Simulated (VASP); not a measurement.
# PtPb (P6_3/mmc) in VASP: notebook

Runs on PtPb. Level: PBEsol. Tasks: single point, relaxation of cell and atoms.

Program: VASP 6.6.1. These are calculated values, not measurements. Logs are shortened: lines on timing, memory, paths and dates and some standing lists are left out, and cuts for length are marked.

## Step 1: The cell of the first run

It takes space group P6_3/mmc (No. 194, hexagonal). Conventional cell: a = 3.762 Å, b = 3.762 Å, c = 7.170 Å, α = 90.00°, β = 90.00°, γ = 120.00°. Within 3.7 Å of Pt (site symmetry -6m2) lie 6 Pb at 2.82 Å. Pb (site symmetry -3m) has 6 Pt at 2.82 Å and 2 Pb at 3.58 Å within 3.7 Å.

## Step 2: Single point, PBEsol

INCAR reads:

```
  ALGO = Normal
  EDIFF = 1E-6
  ENCUT = 520
  GGA = PS
  ISIF = 2
  ISMEAR = 0
  LASPH = True
  LCHARG = False
  LREAL = False
  LWAVE = False
  NBANDS = 32
  NELM = 60
  PREC = Accurate
  SIGMA = 0.1
```

KPOINTS reads:

```
k-points
0
Gamma
  6 6 4
```

POSCAR reads:

```
PtPb
1.0
    3.7619294250      0.0000000000      0.0000000000
   -1.8809647125      3.2579264492      0.0000000000
    0.0000000000      0.0000000000      7.1697559150
Pt Pb
2 2
Direct
    0.3333333333      0.6666666667      0.2500000000
    0.6666666667      0.3333333333      0.7500000000
    0.0000000000      0.0000000000      0.0000000000
    0.0000000000      0.0000000000      0.5000000000
```

Potentials or basis: VASP PAW PBE potentials, release 64 (Pt, Pb_d).

The run is started by

```bash
$ cat potpaw_PBE.64/Pt/POTCAR potpaw_PBE.64/Pb_d/POTCAR > POTCAR
$ mpirun -np 1 vasp_std > vasp.out
```

OUTCAR:

```text
EDIFF = 1E-6
   ENCUT = 520
   GGA = PS
   ISIF = 2
   ISMEAR = 0
   LASPH = True
   LREAL = False
   NELM = 60
   PREC = Accurate

 ion  position               nearest neighbor table
   1  0.333  0.667  0.250-   3 2.82   4 2.82   3 2.82   4 2.82   3 2.82   4 2.82
   2  0.667  0.333  0.750-   3 2.82   4 2.82   3 2.82   4 2.82   3 2.82   4 2.82
   3  0.000  0.000  0.000-   1 2.82   2 2.82   1 2.82   2 2.82   2 2.82   1 2.82   4 3.58   4 3.58

   4  0.000  0.000  0.500-   1 2.82   2 2.82   1 2.82   2 2.82   2 2.82   1 2.82   3 3.58   3 3.58

  LATTYP: Found a hexagonal cell.
 ALAT       =     3.7619294250
 C/A-ratio  =     1.9058719888

  Lattice vectors:

 A1 = (   3.7619294250,   0.0000000000,   0.0000000000)
 A2 = (  -1.8809647125,   3.2579264492,   0.0000000000)
 A3 = (   0.0000000000,   0.0000000000,   7.1697559150)

Analysis of symmetry for initial positions (statically):
=====================================================================
 Subroutine PRICEL returns:
 Original cell was already a primitive cell.

 Routine SETGRP: Setting up the symmetry group for a
 hexagonal supercell.

 Subroutine GETGRP returns: Found 24 space group operations
 (whereof 12 operations were pure point group operations)
 out of a pool of 24 trial point group operations.

The static configuration has the point symmetry D_3d.
 The point group associated with its full space group is D_6h.

Analysis of symmetry for dynamics (positions and initial velocities):
=====================================================================
 Subroutine PRICEL returns:
 Original cell was already a primitive cell.

 Routine SETGRP: Setting up the symmetry group for a
 hexagonal supercell.

 Subroutine GETGRP returns: Found 24 space group operations
 (whereof 12 operations were pure point group operations)
 out of a pool of 24 trial point group operations.

The dynamic configuration has the point symmetry D_3d.
 The point group associated with its full space group is D_6h.

 Subroutine INISYM returns: Found 24 space group operations
 (whereof 12 operations are pure point group operations),
 and found     1 'primitive' translations

----------------------------------------------------------------------------------------

                                     Primitive cell

  volume of cell :      87.8732
[... 86 lines left out ...]
   LASPH  =      T    aspherical Exc in radial PAW
   ENCUT  =  520.0 eV  38.22 Ry    6.18 a.u.   6.99  6.99 13.33*2*pi/ulx,y,z
   NELM   =     60;   NELMIN=  2; NELMDL= -5     # of ELM steps
   EDIFF  = 0.1E-05   stopping-criterion for ELM
   LREAL  =      F    real-space projection
   EDIFFG = 0.1E-04   stopping-criterion for IOM
   NSW    =      0    number of steps for IOM
   IBRION =     -1    ionic relax: 0-MD 1-quasi-New 2-CG
   NFREE  =      0    steps in history (QN), initial steepest desc. (CG)
   ISIF   =      2    stress and relaxation
   ISYM   =      2    0-nonsym 1-usesym 2-fastsym
   POTIM  = 0.5000    time-step for ionic-motion
   TEBEG  =    0.0;   TEEND  =   0.0 temperature during run
   PSTRESS=    0.0 pullay stress
   NELECT =      48.0000    total number of electrons
   NUPDOWN=      -1.0000    fix difference up-down
   EMIN   =  10.00;   EMAX   =-10.00  energy-range for DOS
   EFERMI =   0.00;   METHOD = LEGACY
   ISMEAR =     0;   SIGMA  =   0.10  broadening in eV -4-tet -1-fermi 0-gaus
   EFERMI_NEDOS =   21; number of points for ismear=-14 and -15
   IALGO  =     38    algorithm
   IMIX   =      4    mixing-type and parameters
     AMIX     =   0.40;   BMIX     =  1.00
     AMIX_MAG =   1.60;   BMIX_MAG =  1.00
  volume/ion in A,a.u.               =      21.97       148.25
  Fermi-wavevector in a.u.,A,eV,Ry     =   1.338248  2.528921 24.366765  1.790907
  Thomas-Fermi vector in A             =   2.466733
   LORBIT       =      0    0 simple, 1 ext, 2 COOP (PROOUT), +10 PAW based schemes
   GGA     = PS    functional components
   LHFCALC =     F    Hartree Fock is set to
   AEXX    =    0.0000 exact exchange contribution
   IVDW    =     0    specifies the selected vdW correction
   LEPSILON=     F    determine dielectric tensor
   LRPA    =     F    only Hartree local field effects (RPA)
 non-spin polarized calculation
 Gauss-broadening in eV      SIGMA  =   0.10
  energy-cutoff  :      520.00
  volume of cell :       87.87
 maximum number of plane-waves:      2386
 NGX is ok and might be reduce to    28
   NGX = 13   NGY = 13   NGZ = 27

 number of electron      48.0000005 magnetization

 Free energy of the ion-electron system (eV)
  ---------------------------------------------------
  ext. energy  EPLUGINS =         0.00000000
  ---------------------------------------------------
  free energy    TOTEN  =       -21.50717816 eV

  energy without entropy =      -21.49446381  energy(sigma->0) =      -21.50082098

 E-fermi :   8.2737     XC(G=0): -11.6065

 val. band max:        8.2565990673   @ k =   0.3333   0.3333   0.2500
 cond. band min:       8.4666080907   @ k =   0.1667   0.1667   0.0000
 fundamental gap:      0.2100090234
 Fermi energy:         8.2737147430

 k-point     1 :       0.0000    0.0000    0.0000
  band No.  band energies     occupation
      1      -8.5027      2.00000
      2      -8.4378      2.00000
      3      -8.4378      2.00000
      4      -8.4134      2.00000
      5      -8.4134      2.00000
      6      -8.3474      2.00000
[... 724 lines left out ...]
     31      15.0182      0.00000
     32      15.0182      0.00000

------------------------ aborting loop because EDIFF is reached ----------------------------------------

  FORCE on cell =-STRESS in cart. coord.  units (eV):
  Direction    XX          YY          ZZ          XY          YZ          ZX
  --------------------------------------------------------------------------------------
  -------------------------------------------------------------------------------------
  Total        0.2326924      0.2326924      0.1858840      0.0000000      0.0000000     -0.0000000
  in kB        4.2426438      4.2426438      3.3891922      0.0000000      0.0000000     -0.0000000
  external PRESSURE =       3.9581600 kB  Pullay stress =       0.0000000 kB

 VOLUME and BASIS-vectors are now :
 -----------------------------------------------------------------------------
  energy-cutoff  :      520.00
  volume of cell :       87.87
      direct lattice vectors                 reciprocal lattice vectors
     3.761929425  0.000000000  0.000000000     0.265821042  0.153471850  0.000000000
    -1.880964712  3.257926449  0.000000000     0.000000000  0.306943700  0.000000000
     0.000000000  0.000000000  7.169755915     0.000000000  0.000000000  0.139474762

 POSITION                                       TOTAL-FORCE (eV/Angst)
 -----------------------------------------------------------------------------------
     -0.00000      2.17195      1.79244         0.000000     -0.000000      0.000000
      1.88096      1.08598      5.37732        -0.000000      0.000000      0.000000
      0.00000      0.00000      0.00000         0.000000     -0.000000      0.000000
      0.00000      0.00000      3.58488        -0.000000     -0.000000      0.000000
 -----------------------------------------------------------------------------------
    total drift:                               -0.000000      0.000000      0.000000

  FREE ENERGIE OF THE ION-ELECTRON SYSTEM (eV)
  ---------------------------------------------------
  free  energy   TOTEN  =       -21.5071781555 eV

  energy  without entropy=      -21.4944638104  energy(sigma->0) =      -21.50082098
```

OSZICAR:

```text
N       E                     dE             d eps       ncg     rms          rms(c)
DAV:   1     0.522098235319E+03    0.52210E+03   -0.22682E+04  1344   0.177E+03
DAV:   2     0.258593730259E+02   -0.49624E+03   -0.46478E+03  1456   0.479E+02
DAV:   3    -0.202762894154E+02   -0.46136E+02   -0.44186E+02  1616   0.165E+02
DAV:   4    -0.218466528257E+02   -0.15704E+01   -0.15665E+01  1632   0.306E+01
DAV:   5    -0.219218814062E+02   -0.75229E-01   -0.75222E-01  1912   0.651E+00    0.780E+00
DAV:   6    -0.215877067925E+02    0.33417E+00   -0.92074E-01  1568   0.746E+00    0.380E+00
DAV:   7    -0.215231117664E+02    0.64595E-01   -0.11769E-01  1840   0.410E+00    0.195E+00
DAV:   8    -0.215081023469E+02    0.15009E-01   -0.41935E-02  1784   0.150E+00    0.318E-01
DAV:   9    -0.215072519152E+02    0.85043E-03   -0.56041E-03  1696   0.968E-01    0.950E-02
DAV:  10    -0.215071771722E+02    0.74743E-04   -0.33738E-04  1856   0.190E-01    0.265E-02
DAV:  11    -0.215071777362E+02   -0.56399E-06   -0.15865E-05  1680   0.345E-02    0.351E-03
DAV:  12    -0.215071781555E+02   -0.41930E-06   -0.14745E-06  1088   0.112E-02
   1 F= -.21507178E+02 E0= -.21500821E+02  d E =-.127143E-01
```

stdout:

```text
POSCAR found type information on POSCAR PtPb
 POSCAR found :  2 types and       4 ions
 scaLAPACK will be used
 -----------------------------------------------------------------------------
|                                                                             |
|                                                                             |
|     You enforced a specific xc type in the INCAR file but a different       |
|     I HOPE YOU KNOW WHAT YOU ARE DOING!                                     |
|                                                                             |
 -----------------------------------------------------------------------------

 LDA part: xc-table for (Slater+PW92), standard interpolation
 POSCAR, INCAR and KPOINTS ok, starting setup
 FFT: planning ... GRIDC
 FFT: planning ... GRID_SOFT
 FFT: planning ... GRID
 WAVECAR not read
 entering main loop
```

It took 42 s on 1 thread of Intel Xeon Platinum 8259CL at 2.50GHz (Skylake/Cascade Lake), shared host; peak memory 0.21 GiB.

What came out:

- Free energy: -21.5072 eV
- Pressure: 0.4 GPa
- Band gap on the k mesh: zero (band 24 reaches 10.33 eV, above the bottom of band 25 at 7.42 eV)

Stress tensor (GPa, compression positive):
```
0.42 0.00 0.00
0.00 0.42 0.00
0.00 0.00 0.34
```

Caveat: the PAW data sets were made with another functional, which shifts forces and pressure a little; spin-orbit coupling is left out, which moves the levels of the heavy elements.

## Step 3: Relaxation of cell and atoms, PBEsol

This run uses another cell than the first one, of 21.34 Å³/atom, 0.971 times its volume.

INCAR reads:

```
SYSTEM = PtPb
PREC     = Accurate       ! precision mode
ENCUT    = 600            ! plane-wave cutoff, eV
EDIFF    = 1E-6           ! SCF threshold, eV
ISMEAR   = 0              ! smearing method
SIGMA    = 0.1            ! smearing width, eV
LREAL    = .FALSE.        ! projectors in reciprocal space
LASPH    = .TRUE.         ! aspherical terms in the spheres
NELM     = 100            ! most SCF steps
ALGO     = Fast           ! electronic algorithm
ISIF     = 3              ! what is computed and relaxed
LWAVE    = .FALSE.        ! write WAVECAR
LCHARG   = .FALSE.        ! write CHGCAR
GGA      = PS             ! functional
IBRION   = 2              ! ionic algorithm
NSW      = 100            ! ionic steps
EDIFFG   = -0.05          ! ionic threshold
```

KPOINTS reads:

```
Automatic mesh
0
G
  6 6 4
  0 0 0
```

POSCAR reads:

```
PtPb
1.0
    4.2500013307      0.0000000000      0.0000000000
   -2.1250006654      3.6806091185      0.0000000000
    0.0000000000      0.0000000000      5.4560005777
Pt Pb
2 2
Direct
    0.3333333333      0.6666666667      0.2500000000
    0.6666666667      0.3333333333      0.7500000000
    0.0000000000      0.0000000000      0.0000000000
    0.0000000000      0.0000000000      0.5000000000
```

Potentials or basis: VASP PAW PBE potentials, release 64 (Pt, Pb_d).

The run is started by

```bash
$ cat potpaw_PBE.64/Pt/POTCAR potpaw_PBE.64/Pb_d/POTCAR > POTCAR
$ mpirun -np 1 vasp_std > vasp.out
```

Wall time 6.8 min (1 thread of Intel Xeon Platinum 8259CL at 2.50GHz (Skylake/Cascade Lake), shared host); peak memory 0.28 GiB.

The run converged. Its results:

```
Free energy                            : -21.4996 eV
Relaxed volume                         : 22.02 Å³/atom
Relaxed cell                           : a = 3.771 Å, b = 3.771 Å, c = 7.152 Å, α = 90.00°, β = 90.00°, γ = 120.00°
Space group after relaxing (to 0.05 Å) : P6_3/mmc (No. 194)
Energy gained by relaxing              : 387.0 meV/atom
Ionic steps                            : 9
Pressure after relaxing                : 0.3 GPa
Band gap on the k mesh                 : zero (band 24 reaches 10.36 eV, above the bottom of band 25 at 7.39 eV)
```

Step by step:
| step | energy change (eV) | largest force (eV/Å) | pressure (GPa) | volume (Å³) |
| --- | --- | --- | --- | --- |
| 1 | 0.0000 | 0.0000 | 10.24 | 85.35 |
| 2 | -0.8166 | 0.0000 | -7.63 | 102.42 |
| 3 | -0.8677 | 0.0000 | -5.04 | 97.88 |
| 4 | -1.2893 | 0.0000 | 0.19 | 90.97 |
| 5 | -1.3893 | 0.0000 | 6.20 | 84.97 |
| 6 | -1.5382 | 0.0000 | 1.92 | 86.63 |
| 7 | -1.5390 | 0.0000 | 1.49 | 86.79 |
| 8 | -1.5391 | 0.0000 | 1.56 | 86.76 |
| 9 | -1.5480 | 0.0000 | 0.27 | 88.09 |

Final structure:
```xyz
4
Lattice="3.7711 0.0000 0.0000 -1.8855 3.2658 0.0000 0.0000 0.0000 7.1525" Properties=species:S:1:pos:R:3 pbc="T T T"
Pt    0.0000    2.1772    1.7881
Pt    1.8855    1.0886    5.3644
Pb    0.0000    0.0000    0.0000
Pb    0.0000    0.0000    3.5762
```

Levels at points of the mesh, in eV from the Fermi level:
```
           k point  band 20  band 21  band 22  band 23  band 24  band 25  band 26  band 27  band 28
(0.00, 0.00, 0.00)    -2.43    -2.27    -2.27    -2.22     2.12     4.28     5.41     5.41     6.13
(0.50, 0.00, 0.00)    -1.69    -1.68    -1.66    -1.21    -0.95    -0.44     0.23     1.15     5.84
(0.00, 0.00, 0.50)    -2.26    -2.26    -2.26    -1.28    -1.28     5.54     5.54     5.54     5.54
(0.50, 0.00, 0.50)    -2.31    -1.74    -1.74    -1.13    -1.13     1.90     1.90     3.08     3.08
```

Caveat: the PAW data sets were made with another functional, which shifts forces and pressure a little; spin-orbit coupling is left out, which moves the levels of the heavy elements; the relaxation stopped at a loose force limit of 0.05 eV/Å, so its end isn't a converged minimum. Zero-point motion and thermal expansion aren't in these numbers.
